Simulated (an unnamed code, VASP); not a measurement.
# Cross-check of Ce (fcc) between VASP and the unnamed code, part 2 of 2

Wanted: the spread between two codes on one cell, functional and k mesh. The cell is taken from a series of runs on this material, whose earlier steps may have relaxed, scaled, displaced or heated it; both programs get it as it stands.

VASP 6.6.1 and the unnamed code.

So far. Step 2 (unnamed code: single point, HSE06): The run ends at a pressure of -2.22 GPa.

In doubt: the hybrid run may have settled on a false gap or state (step 2), so the values of those runs are not to be relied on; where a d or f shell is part filled, a hybrid can land on a higher state (step 2), so the values of those runs are not to be relied on; a part-filled 4f shell, where there is one, can sit in one of many states (step 2), so energies may not be the lowest and differences between runs may mislead; derivatives with an open 4f shell can jump between states (step 2), which bears on forces and vibrations.

## Step 3: VASP: single point, HSE06

Level of this step: HSE06, spin-polarised from a ferromagnetic start (one magnetic atom a cell); plane waves and PAW (Ce) (VASP).

The same cell, functional, mesh and smearing now go to VASP, with its own data sets.

Lines of VASP's logs that name or quote its potential files are left out.

The run reads the wave functions of an earlier VASP run, which isn't shown here.

INCAR

```
SYSTEM = Ce
PREC = Accurate
ENCUT = 400
EDIFF = 1E-06
NELM = 100
ISMEAR = -1
SIGMA = 0.05
LREAL = .FALSE.
ALGO = Normal
LHFCALC = .TRUE.
AEXX = 0.25
GGA = PE
HFSCREEN = 0.208
LASPH = .TRUE.
NBANDS = 13
ISPIN = 2
MAGMOM = 0.05
LMAXMIX = 6
PRECFOCK = Fast
LORBIT = 11
LWAVE = .FALSE.
LCHARG = .FALSE.
KPAR = 8
ISIF = 2
```

POSCAR

```
Ce
1.0
    0.0000000000      2.3648598477      2.3648598477
    2.3648598477      0.0000000000      2.3648598477
    2.3648598477      2.3648598477      0.0000000000
Ce
1
Direct
    0.0000000000      0.0000000000      0.0000000000
```

KPOINTS

```
Automatic mesh
0
Gamma
8 8 8
0 0 0
```

Potentials, in the order of the species: Ce (PBE family, release 64).

Launch:

```console
$ mpirun -np 8 vasp_std
```

Numbers of over 12 decimals in the logs are rounded to 6 here.

What it wrote:

```text
[banner, memory and clock lines left out]
running    8 mpi-ranks, on    1 nodes
 distrk:  each k-point on    1 cores,    8 groups
 distr:  one band on    1 cores,    1 groups

 POSCAR found type information on POSCAR Ce
 POSCAR found :  1 types and       1 ions
|                                                                             |
|           W    W    AA    RRRRR   N    N  II  N    N   GGGG   !!!           |
|           W    W   A  A   R    R  NN   N  II  NN   N  G    G  !!!           |
|           W    W  A    A  R    R  N N  N  II  N N  N  G       !!!           |
|           W WW W  AAAAAA  RRRRR   N  N N  II  N  N N  G  GGG   !            |
|           WW  WW  A    A  R   R   N   NN  II  N   NN  G    G                |
|           W    W  A    A  R    R  N    N  II  N    N   GGGG   !!!           |
|                                                                             |
|     For optimal performance we recommend to set                             |
|       NCORE = 2 up to number-of-cores-per-socket                            |
|     NCORE specifies how many cores store one orbital (NPAR=cpu/NCORE).      |
|     This setting can greatly improve the performance of VASP for DFT.       |
|     The default, NCORE=1 might be grossly inefficient on modern             |
|     multi-core architectures or massively parallel machines. Do your        |
|     Unfortunately you need to use the default for GW and RPA                |
|     calculations (for HF NCORE is supported but not extensively tested      |
|     yet).                                                                   |
|                                                                             |

 LDA part: xc-table for (Slater+PW92), standard interpolation
 found WAVECAR, reading the header
 POSCAR, INCAR and KPOINTS ok, starting setup
 FFT: planning ... GRIDC
 FFT: planning ... GRID_SOFT
 FFT: planning ... GRID
 reading WAVECAR
 the WAVECAR file was read successfully
 initial charge from wavefunction
 entering main loop
       N       E                     dE             d eps       ncg     rms          rms(c)
DAV:   1    -0.742413223818E+01   -0.74241E+01   -0.18110E+00  2295   0.156E+01    0.539E+00
DAV:   2    -0.686021220414E+01    0.56392E+00   -0.16096E+00  1790   0.118E+01    0.903E-01
DAV:   3    -0.696455964628E+01   -0.10435E+00   -0.13362E-01  2251   0.300E+00    0.146E+00
DAV:   4    -0.694250862786E+01    0.22051E-01   -0.10727E-01  1878   0.363E+00    0.384E-01
DAV:   5    -0.694662419831E+01   -0.41156E-02   -0.29139E-03  2212   0.475E-01    0.171E-01
DAV:   6    -0.694615189255E+01    0.47231E-03   -0.41640E-03  2030   0.674E-01    0.172E-01
DAV:   7    -0.694614253936E+01    0.93532E-05   -0.47506E-04  1741   0.234E-01    0.555E-02
DAV:   8    -0.694616103575E+01   -0.18496E-04   -0.15597E-04  2254   0.122E-01    0.309E-02
DAV:   9    -0.694614992369E+01    0.11112E-04   -0.32531E-05  1704   0.643E-02    0.159E-02
DAV:  10    -0.694615266210E+01   -0.27384E-05   -0.39568E-06  2409   0.155E-02    0.131E-02
DAV:  11    -0.694615231619E+01    0.34592E-06   -0.31600E-06  1918   0.181E-02
   1 F= -.69461523E+01 E0= -.69391848E+01  d E =-.139351E-01  mag=     0.0003
```

OUTCAR, selected parts (step 3):

```text
ion  position               nearest neighbor table
   1  0.000  0.000  0.000-

  LATTYP: Found a face centered cubic cell.
 ALAT       =     4.7297196954

 Subroutine GETGRP returns: Found 48 space group operations
 (whereof 48 operations were pure point group operations)

The static configuration has the point symmetry O_h .

 Found     29 irreducible k-points:

   k-points           NKPTS =     29   k-points in BZ     NKDIM =    512   number of bands    NBANDS=     13

   dimension x,y,z NGX =    24 NGY =   24 NGZ =   24
   dimension x,y,z NGXF=    48 NGYF=   48 NGZF=   48

   ENCUT  =  400.0 eV  29.40 Ry    5.42 a.u.   5.45  5.45  5.45*2*pi/ulx,y,z

   NELECT =      12.0000    total number of electrons

 k-points in reciprocal lattice and weights: Automatic mesh
   0.00000000  0.00000000  0.00000000       0.002
   0.12500000  0.00000000  0.00000000       0.016
   0.25000000  0.00000000  0.00000000       0.016
   0.37500000  0.00000000  0.00000000       0.016
   0.50000000  0.00000000  0.00000000       0.008
   0.12500000  0.12500000  0.00000000       0.012
   0.25000000  0.12500000  0.00000000       0.047
   0.37500000  0.12500000  0.00000000       0.047
   0.50000000  0.12500000  0.00000000       0.047
[...]
-0.37500000  0.50000000  0.12500000       0.023
  -0.25000000  0.50000000  0.25000000       0.012

  exchange ACFDT corr.  =         0.00000000  see jH, gK, PRB 81, 115126

 average (electrostatic) potential at core
       1 -71.3032

 E-fermi :   9.6586

 spin component 1
 k-point     1 :       0.0000    0.0000    0.0000
  band No.  band energies     occupation
    ...
      2      -8.6389      1.00000
      3      -8.6389      1.00000
      4      -8.6389      1.00000
      5       5.9894      1.00000
      6       9.1260      0.99998
      7      10.5083      0.00000
      8      10.5083      0.00000
      9      10.5083      0.00000
     10      11.3645      0.00000
     11      11.6440      0.00000
    ...

 k-point     2 :       0.1250    0.0000    0.0000
  band No.  band energies     occupation
    ...
      2      -9.1563      1.00000
      3      -8.6941      1.00000
      4      -8.6941      1.00000
      5       6.7006      1.00000
      6       8.9174      1.00000
      7      10.3901      0.00000
      8      10.5252      0.00000
      9      10.5252      0.00000
     10      11.1141      0.00000
     11      11.1141      0.00000
    ...

 k-point     3 :       0.2500    0.0000    0.0000
  band No.  band energies     occupation
    ...
      2     -10.2736      1.00000
      3      -8.8242      1.00000
      4      -8.8242      1.00000
      5       7.3756      1.00000
      6       9.4433      0.98671
      7      10.1019      0.00014
      8      10.5878      0.00000
      9      10.5878      0.00000
     10      10.9643      0.00000
     11      10.9643      0.00000
    ...

 k-point     4 :       0.3750    0.0000    0.0000
  band No.  band energies     occupation
      1     -28.3937      1.00000
      2     -11.2640      1.00000
      3      -8.9498      1.00000
      4      -8.9498      1.00000
      5       7.0669      1.00000
      6       9.7109      0.25994
      7      10.4612      0.00000
      8      10.7260      0.00000
      9      10.7260      0.00000
     10      10.9206      0.00000
    ...

 k-point     5 :       0.5000    0.0000    0.0000
  band No.  band energies     occupation
    ...
      2     -11.6482      1.00000
      3      -9.0005      1.00000
      4      -9.0005      1.00000
      5       6.9047      1.00000
      6       9.5772      0.83595
      7      10.6402      0.00000
      8      10.8381      0.00000
      9      10.8381      0.00000
     10      10.9972      0.00000
     11      10.9972      0.00000
    ...

 k-point     6 :       0.1250    0.1250    0.0000
  band No.  band energies     occupation
    ...
      2      -9.1416      1.00000
      3      -8.8040      1.00000
      4      -8.8040      1.00000
      5       6.9567      1.00000
      6       8.7358      1.00000
      7      10.2677      0.00001
      8      10.5713      0.00000
      9      10.5713      0.00000
     10      11.1582      0.00000
     11      11.1662      0.00000
    ...

  Total       -0.4337457     -0.4337457     -0.4337457     -0.0000000     -0.0000000     -0.0000000
  in kB      -26.2723890    -26.2723890    -26.2723890     -0.0000000     -0.0000000     -0.0000000
  external PRESSURE =     -26.2723890 kB  Pullay stress =       0.0000000 kB

  energy-cutoff  :      400.00
  volume of cell :       26.45
      direct lattice vectors                 reciprocal lattice vectors
     0.000000000  2.364859848  2.364859848    -0.211429020  0.211429020  0.211429020
     2.364859848  0.000000000  2.364859848     0.211429020 -0.211429020  0.211429020
     2.364859848  2.364859848  0.000000000     0.211429020  0.211429020 -0.211429020

 POSITION                                       TOTAL-FORCE (eV/Angst)
 -----------------------------------------------------------------------------------
      0.00000      0.00000      0.00000         0.000000      0.000000     -0.000000
 -----------------------------------------------------------------------------------
    total drift:                                0.000000     -0.000002     -0.000002

  FREE ENERGIE OF THE ION-ELECTRON SYSTEM (eV)
  ---------------------------------------------------
  free  energy   TOTEN  =        -6.9461523162 eV

  energy  without entropy=       -6.9322172123  energy(sigma->0) =       -6.93918476

 total charge
# of ion       s       p       d       f       tot
--------------------------------------------------
    1        2.073   5.610   1.376   0.762   9.820

 magnetization (x)
# of ion       s       p       d       f       tot
--------------------------------------------------
    1        0.000   0.000   0.000   0.000   0.000

[... 6 further parts left out ...]
```

The moments of VASP's start collapse, so its state is non-magnetic. The k-mesh is coarse for a metal.

## Step 4: Differences

Known differences besides the potentials themselves: exact exchange at q = 0 is treated differently, which shows on coarse meshes; VASP keeps PBE cores, the unnamed code makes them for the functional; the cutoff is 420 eV in the unnamed code and 400 eV in VASP; VASP takes a coarser grid for exact exchange (PRECFOCK = Fast); site moments are counted in spheres of each program's own size. Total energies have different zeros and are not compared.

Both answers:

| quantity | unnamed code | VASP | difference |
| --- | --- | --- | --- |
| pressure (GPa) | -2.22 | -2.63 | +0.41 |
| total moment (μB) | 0.06 | 0.00 | +0.06 |
| moment on Ce1 (μB) | 0.05 | 0.00 | +0.05 |

## Step 5: Summary of results

| Quantity | Value |
| --- | --- |
| difference in total moment (single point, HSE06) | 0.059 μB |

In words: The difference in total moment is 0.059 μB (single point, HSE06). How closely two codes agree says nothing of how well the functional describes the real material.

[Lines on the potential files, build, host, timing and source positions are cut from VASP's logs without a mark.]

[Logs are printed without paths, hosts, clocks, repeated set-up lines and the standing remarks that a program may print on its own settings, such as how far it seeks lower states.]

[Hosts, paths, dates, database ids (printed as entryN), source tags and the programs' standing remarks are cut or masked in the printed files.]

[VASP runs that did not converge can be left out without a line of their own.]
